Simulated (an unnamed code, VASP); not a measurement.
## Cross-check of SrCl2 between VASP and the unnamed code

Aim: how closely do two programs agree when they are given the same cell, functional and k mesh? The cell is taken from a series of runs on this material, whose earlier steps may have relaxed, scaled, displaced or heated it; both programs get it as it stands. Other levels of theory on this material are compared in a session of their own.

Main program and level: unnamed code; plane waves, with VASP 6.6.1 beside it; PBE, spin-orbit coupling.

## (1) The structure

Symmetry: Fm-3m, No. 225, cubic system. Conventional cell: a = 6.977 Å, b = 6.977 Å, c = 6.977 Å, α = 90.00°, β = 90.00°, γ = 90.00°. Nearest to Sr lie 8 Cl at 3.02 Å. Nearest to Cl lie 4 Sr at 3.02 Å. Farther neighbours and most contacts between anions are not listed.

Structure file:

```cif
data_structure
_symmetry_space_group_name_H-M 'Fm-3m'
_symmetry_Int_Tables_number 225
_cell_length_a 6.9767
_cell_length_b 6.9767
_cell_length_c 6.9767
_cell_angle_alpha 90.000
_cell_angle_beta 90.000
_cell_angle_gamma 90.000
_cell_volume 339.59
loop_
_atom_site_label
_atom_site_type_symbol
_atom_site_symmetry_multiplicity
_atom_site_Wyckoff_symbol
_atom_site_fract_x
_atom_site_fract_y
_atom_site_fract_z
_atom_site_occupancy
Sr1 Sr 4 a 0.00000 0.00000 0.00000 1
Cl1 Cl 8 c 0.25000 0.25000 0.75000 1
```

## (2) VASP: single point, PBE, spin-orbit coupling

With cell and atoms fixed, the geometry can't cause a difference; cores, projectors, grids and the points listed under the comparison can.

Lines of VASP's logs that name or quote its potential files are left out.

File INCAR:

```
SYSTEM = SrCl2
PREC = Accurate
ENCUT = 400
EDIFF = 1E-06
NELM = 200
ISMEAR = 0
SIGMA = 0.01
LREAL = .FALSE.
ALGO = Normal
GGA = PE
LNONCOLLINEAR = .TRUE.
MAGMOM = 0 0 0 0 0 0 0 0 0
NBANDS = 36
GGA_COMPAT = .FALSE.
LASPH = .TRUE.
LSORBIT = .TRUE.
LORBIT = 11
LWAVE = .FALSE.
LCHARG = .FALSE.
ISIF = 2
EFERMI = MIDGAP
KPAR = 2
```

File POSCAR:

```
SrCl2
1.0
    0.0000000000      3.4883500000      3.4883500000
    3.4883500000      0.0000000000      3.4883500000
    3.4883500000      3.4883500000      0.0000000000
Sr Cl
1 2
Direct
    0.0000000000      0.0000000000      0.0000000000
    0.7500000000      0.7500000000      0.7500000000
    0.2500000000      0.2500000000      0.2500000000
```

File KPOINTS:

```
Automatic mesh
0
Gamma
6 6 6
0 0 0
```

The projector-augmented-wave data sets are Sr_sv and Cl (PBE family, release 64).

Run with:

```bash
$ mpirun -np 2 vasp_ncl
```

Numbers of over 12 decimals in the logs are rounded to 6 here.

The program printed:

```text
[banner, memory and clock lines left out]
running    2 mpi-ranks, on    1 nodes
 distrk:  each k-point on    1 cores,    2 groups
 distr:  one band on    1 cores,    1 groups

 POSCAR found type information on POSCAR SrCl
 POSCAR found :  2 types and       3 ions
 LDA part: xc-table for (Slater+PW92), standard interpolation
 POSCAR, INCAR and KPOINTS ok, starting setup
 FFT: planning ... GRIDC
 FFT: planning ... GRID_SOFT
 FFT: planning ... GRID
 WAVECAR not read
 entering main loop
       N       E                     dE             d eps       ncg     rms          rms(c)
DAV:   1     0.140411756979E+03    0.14041E+03   -0.95474E+03  1152   0.970E+02
DAV:   2    -0.170564613723E+01   -0.14212E+03   -0.13494E+03  1556   0.230E+02
DAV:   3    -0.128446688883E+02   -0.11139E+02   -0.11085E+02  1728   0.603E+01
DAV:   4    -0.131405112787E+02   -0.29584E+00   -0.29513E+00  1720   0.971E+00
DAV:   5    -0.131488821487E+02   -0.83709E-02   -0.83681E-02  1672   0.129E+00    0.200E+01
DAV:   6    -0.128507898807E+02    0.29809E+00   -0.57364E-01  1420   0.464E+00    0.126E+01
DAV:   7    -0.128422917507E+02    0.84981E-02   -0.17031E-01  1548   0.250E+00    0.764E+00
DAV:   8    -0.128652939936E+02   -0.23002E-01   -0.56809E-02  1516   0.157E+00    0.822E-01
DAV:   9    -0.128667338321E+02   -0.14398E-02   -0.15916E-02  1460   0.699E-01    0.235E-01
DAV:  10    -0.128682994341E+02   -0.15656E-02   -0.10672E-03  1420   0.202E-01    0.120E-01
DAV:  11    -0.128689062684E+02   -0.60683E-03   -0.30477E-04  1328   0.952E-02    0.535E-02
DAV:  12    -0.128689942524E+02   -0.87984E-04   -0.33078E-05  1484   0.288E-02    0.299E-02
DAV:  13    -0.128690435218E+02   -0.49269E-04   -0.42031E-05  1296   0.343E-02    0.787E-03
DAV:  14    -0.128690450783E+02   -0.15565E-05   -0.19053E-06  1216   0.732E-03    0.265E-03
DAV:  15    -0.128690451442E+02   -0.65912E-07   -0.13866E-07   944   0.254E-03
   1 F= -.12869045E+02 E0= -.12869045E+02  d E =0.000000E+00  mag=     0.0000    -0.0000     0.0000
```

Hardware: 2 MPI ranks of Intel Xeon Platinum 8488C (Sapphire Rapids), shared host.

Parts of OUTCAR (step 2):

```text
ion  position               nearest neighbor table
   1  0.000  0.000  0.000-   2 3.02   2 3.02   2 3.02   2 3.02   3 3.02   3 3.02   3 3.02   3 3.02

  LATTYP: Found a face centered cubic cell.
 ALAT       =     6.9767000000

 Subroutine GETGRP returns: Found 48 space group operations
 (whereof 48 operations were pure point group operations)

The static configuration has the point symmetry O_h .

 Found     16 irreducible k-points:

   k-points           NKPTS =     16   k-points in BZ     NKDIM =     16   number of bands    NBANDS=     36

   dimension x,y,z NGX =    32 NGY =   32 NGZ =   32
   dimension x,y,z NGXF=    64 NGYF=   64 NGZF=   64

   ENCUT  =  400.0 eV  29.40 Ry    5.42 a.u.   8.04  8.04  8.04*2*pi/ulx,y,z

   NELECT =      24.0000    total number of electrons

 k-points in reciprocal lattice and weights: Automatic mesh
   0.00000000  0.00000000  0.00000000       0.005
   0.16666667  0.00000000  0.00000000       0.037
   0.33333333  0.00000000  0.00000000       0.037
   0.50000000  0.00000000  0.00000000       0.019
   0.16666667  0.16666667  0.00000000       0.028
   0.33333333  0.16666667  0.00000000       0.111
   0.50000000  0.16666667  0.00000000       0.111
  -0.33333333  0.16666667  0.00000000       0.111
  -0.16666667  0.16666667  0.00000000       0.056
[...]
-0.33333333  0.33333333  0.16666667       0.111
  -0.33333333  0.50000000  0.16666667       0.056

 average (electrostatic) potential at core
       1 -38.7396       2 -93.1266       3 -93.1266

 E-fermi :   2.8212

 k-point     1 :       0.0000    0.0000    0.0000
  band No.  band energies     occupation
    ...
     20      -0.2797      1.00000
     21      -0.1358      1.00000
     22      -0.1358      1.00000
     23      -0.1358      1.00000
     24      -0.1358      1.00000
     25       5.4876      0.00000
     26       5.4876      0.00000
     27       6.2498      0.00000
     28       6.2498      0.00000
     29       6.2498      0.00000
    ...

 k-point     2 :       0.1667    0.0000    0.0000
  band No.  band energies     occupation
    ...
     20      -0.5214      1.00000
     21      -0.3532      1.00000
     22      -0.3532      1.00000
     23      -0.2855      1.00000
     24      -0.2855      1.00000
     25       6.0789      0.00000
     26       6.0789      0.00000
     27       6.4532      0.00000
     28       6.4532      0.00000
     29       6.4607      0.00000
    ...

 k-point     3 :       0.3333    0.0000    0.0000
  band No.  band energies     occupation
    ...
     20      -1.0210      1.00000
     21      -0.7024      1.00000
     22      -0.7024      1.00000
     23      -0.6156      1.00000
     24      -0.6156      1.00000
     25       6.7635      0.00000
     26       6.7635      0.00000
     27       6.7857      0.00000
     28       6.7857      0.00000
     29       6.9888      0.00000
    ...

  Total        0.5586041      0.5586041      0.5586041      0.0000000      0.0000000     -0.0000000
  in kB       10.5420375     10.5420375     10.5420375      0.0000000      0.0000000     -0.0000000
  external PRESSURE =      10.5420375 kB  Pullay stress =       0.0000000 kB

  energy-cutoff  :      400.00
  volume of cell :       84.90
      direct lattice vectors                 reciprocal lattice vectors
     0.000000000  3.488350000  3.488350000    -0.143334241  0.143334241  0.143334241
     3.488350000  0.000000000  3.488350000     0.143334241 -0.143334241  0.143334241
     3.488350000  3.488350000  0.000000000     0.143334241  0.143334241 -0.143334241

 POSITION                                       TOTAL-FORCE (eV/Angst)
 -----------------------------------------------------------------------------------
      0.00000      0.00000      0.00000        -0.000000     -0.000000     -0.000000
      5.23252      5.23252      5.23252        -0.000000     -0.000000     -0.000000
      1.74418      1.74418      1.74418         0.000000      0.000000      0.000000
 -----------------------------------------------------------------------------------
    total drift:                               -0.000000     -0.000000     -0.000000

  FREE ENERGIE OF THE ION-ELECTRON SYSTEM (eV)
  ---------------------------------------------------
  free  energy   TOTEN  =       -12.8690451442 eV

  energy  without entropy=      -12.8690451442  energy(sigma->0) =      -12.86904514

 Spin-Orbit-Coupling matrix elements
 Ion:    1  E_soc:     -0.1738181
 Ion:    2  E_soc:     -0.0029355
 Ion:    3  E_soc:     -0.0029355

 total charge
# of ion       s       p       d       tot
------------------------------------------
    1        1.997   5.788   0.153   7.937
    2        1.592   3.583   0.000   5.175
    3        1.592   3.583   0.000   5.175
--------------------------------------------------
tot          5.181  12.953   0.153  18.287

 magnetization (x)
# of ion       s       p       d       tot
------------------------------------------
    1       -0.000   0.000   0.000  -0.000
    2       -0.000  -0.000   0.000  -0.000
    3       -0.000  -0.000   0.000  -0.000
--------------------------------------------------
tot         -0.000  -0.000   0.000  -0.000

 magnetization (y)
# of ion       s       p       d       tot
------------------------------------------
    1       -0.000   0.000   0.000  -0.000
    2       -0.000   0.000   0.000  -0.000
    3        0.000   0.000   0.000   0.000
--------------------------------------------------
tot         -0.000   0.000   0.000  -0.000

 magnetization (z)
# of ion       s       p       d       tot
------------------------------------------
    1       -0.000   0.000   0.000  -0.000
    2        0.000   0.000   0.000   0.000
    3        0.000   0.000   0.000   0.000
--------------------------------------------------
tot         -0.000   0.000   0.000  -0.000

[... 3 further parts left out ...]
```

The run ends at a pressure of 1.05 GPa.

## (3) the unnamed code: single point, PBE, spin-orbit coupling

The unnamed code runs on its fully relativistic PAW (standard-fr) files.

The same cell, functional and mesh now go to the unnamed code, which takes its cutoff from its data sets.

File input.yaml:

```yaml
crystal:
  lattice:
    - [0.0, 3.48835, 3.48835]
    - [3.48835, 0.0, 3.48835]
    - [3.48835, 3.48835, 0.0]
  atoms:
    - { symbol: Sr, position: [0.0, 0.0, 0.0] }
    - { symbol: Cl, position: [0.75, 0.75, 0.75] }
    - { symbol: Cl, position: [0.25, 0.25, 0.25] }
kpoints:
  mp_grid: { grid: [6, 6, 6] }
scf:
  occupations: { method: fixed }
hamiltonian:
  xc: pbe
  pseudopotentials: { kind: paw_fr }
magnetization:
  noncollinear: true
  spin_orbit: true
output:
  optics:
    e_range: [0, 20]
    de: 0.05
    sigma: 0.1
    nscf_kmesh: { grid: [6, 6, 6] }
    bands: { spectra_wanted_up_to: 20 }
```

Run with:

```bash
$ dft run input.yaml --threads 4 --pin off --max-ram 8192MiB --backend cpu --events-out ev --progress --plain --runs-dir out
```

The program printed:

```text
Engine: dft, x86_64-unknown-linux-gnu
Pseudopotentials: kind: paw_fr
Pseudopotential: Sr, paw_fr, valence charge 10, recommended cutoff 420 eV (normal), Sr.paw#standard-fr
Pseudopotential: Cl, paw_fr, valence charge 7, recommended cutoff 420 eV (normal), Cl.paw#standard-fr
Functional definition: PBE
  parameter kappa = 0.804
  parameter beta = 0.066725
  exchange = pbe_x(kappa = kappa, mu = beta*pi^2/3)
  correlation = pbe_c(beta = beta)
non-collinear run that drives no moment, with spin-orbit: no starting moment large enough to seed its density (crystal.atoms[].spin), no starting occupations that ask for one, no magnetisation constraint and no magnetic field, so the semilocal B_xc is pinned to zero
Crystal: 3 atoms, lattice volume = 84.897 Å³
Basis set: ecut = 420 eV, 1639 PW (Γ)
Bands: 32, of which v1, the nominal top of the filled ones, is band 24 counted from 1 (23 counted from 0)
Symmetry: 48 space group operations + 48 with time reversal
Magnetic group: BNS 225.117 (UNI 1619), of the structure as read, at distance tolerance 4.4e-5 Å
k-points: 16 of 216
Projection manifold: j_resolved (fully-relativistic pseudo-atomic orbitals)
Non-local potential: Sr, projectors of the file, l = 0: 3, l = 1: 4, l = 2: 4
Non-local potential: Cl, projectors of the file, l = 0: 2, l = 1: 4, l = 2: 4
PAW form: soft (Blöchl's): semilocal exchange-correlation on the pseudo side does not see the compensation charge
PAW one-centre angular grid: Sr, 110 points (default); XC on 64 Gauss nodes
PAW one-centre angular grid: Cl, 110 points (default); XC on 64 Gauss nodes
Initial density: superposition of atomic densities (chi_scale 0.1, normalization cell, long waves kept (reshape's long-wave potential 0.00 eV rms))
Initial wavefunctions: pseudopotential atomic-orbital guess
Functional: x = pbe(κ = 0.804, μ = 0.219515), c = pbe(β = 0.066725)
SCF iter   1: F=—  HF=-5712.425762 eV  |F-HF|=—  |Δ(HF+E_count)|=         —  Δρ=4.08e-2  dr2=2.61e0  dr2_m=0.00e0 (ungated)  ethr=3.10e-3  |M|=0.00e0 ∫|m|=0.00e0 μB  |m|>n=0.0e0 m-floor=0.0e0 τ_xc=0.0e0  β_m=0.30  ⟨swp⟩=10.9  Hψ=1382  notcnv=0  defer=62
preconditioner: auto → none  [insulator: Δε(μ)=4.132 eV  Ē_g=12.660 eV  n_scr=14 (ndim 8)  ℏωp=18.0 eV  f_vac=0.013  ε∞_Penn≈3.0]
SCF iter   2: F=—  HF=-5711.525927 eV  |F-HF|=—  |Δ(HF+E_count)|=   9.00e-1  Δρ=1.81e-2  dr2=5.20e-1  dr2_m=0.00e0 (ungated)  ethr=3.10e-3  |M|=0.00e0 ∫|m|=0.00e0 μB  |m|>n=0.0e0 m-floor=0.0e0 τ_xc=0.0e0  β_m=0.41  ⟨swp⟩=3.7  Hψ=603  notcnv=0  defer=54
SCF iter   3: F=—  HF=-5711.344933 eV  |F-HF|=—  |Δ(HF+E_count)|=   1.81e-1  Δρ=5.91e-3  dr2=3.21e-2  dr2_m=0.00e0 (ungated)  ethr=2.16e-3  |M|=0.00e0 ∫|m|=0.00e0 μB  |m|>n=0.0e0 m-floor=0.0e0 τ_xc=0.0e0  β_m=0.53  ⟨swp⟩=3.9  Hψ=567  notcnv=0  defer=52
SCF iter   4: F=—  HF=-5711.353270 eV  |F-HF|=—  |Δ(HF+E_count)|=   8.34e-3  Δρ=1.84e-3  dr2=1.97e-3  dr2_m=0.00e0 (ungated)  ethr=1.34e-4  |M|=0.00e0 ∫|m|=0.00e0 μB  |m|>n=0.0e0 m-floor=0.0e0 τ_xc=0.0e0  β_m=0.65  ⟨swp⟩=4.6  Hψ=523  notcnv=0  defer=62
SCF iter   5: F=—  HF=-5711.354928 eV  |F-HF|=—  |Δ(HF+E_count)|=   1.66e-3  Δρ=1.70e-4  dr2=1.88e-5  dr2_m=0.00e0 (ungated)  ethr=8.20e-6  |M|=0.00e0 ∫|m|=0.00e0 μB  |m|>n=0.0e0 m-floor=0.0e0 τ_xc=0.0e0  β_m=0.79  ⟨swp⟩=4.6  Hψ=521  notcnv=0  defer=64
SCF iter   6: F=—  HF=-5711.354961 eV  |F-HF|=—  |Δ(HF+E_count)|=   3.34e-5  Δρ=1.80e-5  dr2=1.61e-7  dr2_m=0.00e0 (ungated)  ethr=7.84e-8  |M|=0.00e0 ∫|m|=0.00e0 μB  |m|>n=0.0e0 m-floor=0.0e0 τ_xc=0.0e0  β_m=0.80  ⟨swp⟩=2.3  Hψ=435  notcnv=0  defer=64
SCF iter   7: F=—  HF=-5711.355008 eV  |F-HF|=—  |Δ(HF+E_count)|=   4.72e-5  Δρ=3.51e-6  dr2=7.50e-9  dr2_m=0.00e0 (ungated)  ethr=6.71e-10  |M|=0.00e0 ∫|m|=0.00e0 μB  |m|>n=0.0e0 m-floor=0.0e0 τ_xc=0.0e0  β_m=0.88  ⟨swp⟩=2.1  Hψ=437  notcnv=0  defer=58
SCF iter   8: F=—  HF=-5711.355008 eV  |F-HF|=—  |Δ(HF+E_count)|=   2.54e-9  Δρ=1.37e-7  dr2=1.23e-11  dr2_m=0.00e0 (ungated)  ethr=3.13e-11  |M|=0.00e0 ∫|m|=0.00e0 μB  |m|>n=0.0e0 m-floor=0.0e0 τ_xc=0.0e0  β_m=0.89  ⟨swp⟩=2.0  Hψ=426  notcnv=0  defer=58
SCF iter   9: F=-5711.355008 eV  HF=-5711.355008 eV  |F-HF|=1.82e-12  |Δ(HF+E_count)|=  2.91e-11  Δρ=3.57e-8  dr2=3.51e-13  dr2_m=0.00e0 (ungated)  ethr=1.00e-12  |M|=0.00e0 ∫|m|=0.00e0 μB  |m|>n=0.0e0 m-floor=0.0e0 τ_xc=0.0e0  ⟨swp⟩=16.9  Hψ=1588  notcnv=0
SCF 1 converged in 9 iterations: F = -5711.355008 eV  dr2 = 3.51e-13
  greatest PAW one-centre occupation: 0.986 electrons in one spin orbital (limit 2), on the Sr atom at site 0 (counted from 0), in its partial waves of l = 0
NSCF: frozen V_eff on 16 k-points
output.optics: what the bands over the 100 summed would add to eps1, eps2 and the energy-loss function is held between a lower and an upper bound (5 Lanczos steps). eps1, eps2 and their loss function (loss_summed_bands) are given on every row as the summed bands alone make them. Along an axis, on a row where the two bounds hold the loss function to about 1 % of the greater of itself and 0.5 % of |1/eps|, its cell (loss_completed) is given, with the completed eps1 and eps2 that it is formed of (a cell that is left empty reads nan in the table and null in the record). The two bounds hold it so along every axis on all 401 rows up to 20.000 eV. [rest of the remark cut]
SCF converged after 9 iterations
Magnetization: |M| = 0.0000 μB,  M = (+0.0000, +0.0000, +0.0000) μB
Absolute magnetization: 0.0000 μB (∫|m|)
  site 0: m = (+0.0000, +0.0000, +0.0000) μB, |m| = 0.0000 μB  (R = 1.25 Å)
  site 1: m = (+0.0000, +0.0000, +0.0000) μB, |m| = 0.0000 μB  (R = 1.25 Å)
  site 2: m = (+0.0000, +0.0000, +0.0000) μB, |m| = 0.0000 μB  (R = 1.25 Å)
Free energy (F): -5711.355008 eV
Harris-Foulkes:  -5711.355008 eV  (|F-HF|=1.82e-12)
Internal energy: -5711.355008 eV  (E = F + TS)
E sigma→0 (E₀):  -5711.355008 eV
Fermi energy:    3.099900 eV
--- Per-component energies (eV) ---
  E_band       = -147.038437
  E_kinetic    = 568.627693
  E_local      = -1182.161710  (includes V_loc(G=0)·N_el)
  E_nonlocal   = 258.876006
  E_hartree    = 325.133228
  E_xc         = -389.041540
  E_vxc        = -408.007360  (∫ρ·V_xc dr)
  E_paw        = -4014.021229  (= ΣΔE_a)
  E_vpaw       = -34.639699  (= ΣTr[D̂ρ^β])
  E_aug_tail   = 0.000179  (compensation charges beyond the density's cutoff)
  E_ewald      = -1278.767635
  E_smearing   = -0.000000  (= −TS)
  E_closure    = 0.000000  (closes the sum)
  Σ components = -5711.355008   (vs F -5711.355008, Δ=0.00e0)
--- Band table (eV; the first three rows and the last of 16) ---
  k-point 0: bands = [... 20 lower, 2.8125, 2.8125, 2.8125, 2.8125, 8.4424, 8.4424, 9.2025, 9.2025, ... 4 higher]
  k-point 1: bands = [... 20 lower, 2.5958, 2.5958, 2.6636, 2.6636, 9.0331, 9.0331, 9.4069, 9.4069, ... 4 higher]
  k-point 2: bands = [... 20 lower, 2.2473, 2.2473, 2.3346, 2.3346, 9.7214, 9.7214, 9.7434, 9.7434, ... 4 higher]
  k-point 15: bands = [... 20 lower, 2.7652, 2.7652, 3.0302, 3.0302, 9.0688, 9.0688, 10.2105, 10.2105, ... 4 higher]
```

It took 24 s on 4 threads of Intel Xeon Platinum 8559C (Emerald Rapids), shared host; peak memory 1.5 GiB.

## (4) Comparison

Known differences besides the potentials themselves: spin-orbit coupling enters by fully relativistic files in the unnamed code and inside the spheres in VASP; fixed occupations in the unnamed code, narrow Gaussian smearing in VASP; the cutoff is 420 eV in the unnamed code and 400 eV in VASP. Total energies have different zeros and are not compared.

Compared:

```csv
quantity,unnamed code,VASP,difference
gap on the k mesh (eV),5.343,5.333,+0.010
```

A gap on the mesh is an upper bound, since the band edges may lie between its points.

## (5) Outcome

| Quantity | Value |
| --- | --- |
| difference in gap on the k mesh (single point, PBE, spin-orbit coupling) | 0.0097 eV |

The difference in gap on the k mesh is 0.0097 eV (single point, PBE, spin-orbit coupling), within the 0.08 eV picked in this series as the mark of a large difference. 3 further pairs of this series are not shown here. Such differences can come from data sets, numerical settings and the points named under the comparisons, not from the functional's error against experiment.

[Lines on the potential files, build, host, timing and source positions are cut from VASP's logs without a mark.]

[Logs are printed without paths, hosts, clocks, repeated set-up lines and the standing remarks that a program may print on its own settings, such as how far it seeks lower states.]

[Hosts, paths, dates, database ids (printed as entryN), source tags and the programs' standing remarks are cut or masked in the printed files.]

[VASP runs that did not converge can be left out without a line of their own.]
